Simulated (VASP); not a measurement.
Set up this calculation in VASP 6.6.1, as the native input.

* Task: single point
* Functional: PBEsol
* Potentials or basis: VASP PAW PBE potentials, release 64 (In_d, Sb_d_GW, H)
* Cutoff: 400 eV
* k mesh: 1 × 1 × 9
* Occupations: gaussian, width 0.05 eV
* Spin: no spin polarisation
* Dipole correction: no
* Further INCAR settings: LREAL = Auto; ALGO = Normal; EDIFF = 1e-06; NBANDS = 61

The structure of In3Sb3H10 lies in POSCAR:

```
In3Sb3H10
1.0
   15.9000000000      0.0000000000      0.0000000000
    0.0000000000     16.2000000000      0.0000000000
    0.0000000000      0.0000000000      6.3708401784
In Sb H
3 3 10
Direct
    0.5592187639      0.5581101109     -0.0406167485
    0.5546805300      0.3311799138      0.5222909596
    0.3280137095      0.5536901650      0.5223589338
    0.6360195933      0.4443873325      0.2382861182
    0.4433491075      0.6334945018      0.2382848288
    0.4567993530      0.4575925274      0.7128811792
    0.6282533390      0.6258764814      0.8414025333
    0.6312916473      0.3022833876      0.6991884888
    0.4923979499      0.2707310736      0.3641812965
    0.7094033169      0.4991990800      0.3754485546
    0.7070032407      0.3929893412      0.0861091693
    0.2986030751      0.6288965454      0.6992583223
    0.2663753715      0.4925883856      0.3642933033
    0.4991969061      0.7055249726      0.3754264169
    0.3909752238      0.7031613615      0.0861117352
    0.4060442535      0.4077789897      0.9124383314
```

The input as run:

INCAR

```
ALGO = Normal
EDIFF = 1E-6
ENCUT = 400
GGA = PS
GGA_COMPAT = F
ISIF = 2
ISMEAR = 0
LASPH = T
LCHARG = F
LREAL = Auto
LWAVE = F
NBANDS = 61
NELM = 120
PREC = Accurate
SIGMA = 0.05
```

KPOINTS

```
k-points
0
Gamma
  1 1 9
```

Potentials or basis: VASP PAW PBE potentials, release 64 (In_d, Sb_d_GW, H).

Command:

```sh
$ cat potpaw_PBE.64/In_d/POTCAR potpaw_PBE.64/Sb_d_GW/POTCAR potpaw_PBE.64/H/POTCAR > POTCAR
$ mpirun -np 1 vasp_std > vasp.out
```

It gave:

The largest force is 0.029 eV/Å and the band gap on the k mesh is 3.54 eV (least direct gap 3.58 eV).

Caveat: the PAW data sets were made with another functional, which shifts forces and pressure a little; spin-orbit coupling is left out, which moves the levels of the heavy elements.

It took 9.2 min on 1 thread of AMD EPYC 9R45 96-Core Processor (Zen 5), on a shared host, peak memory 1 GiB.
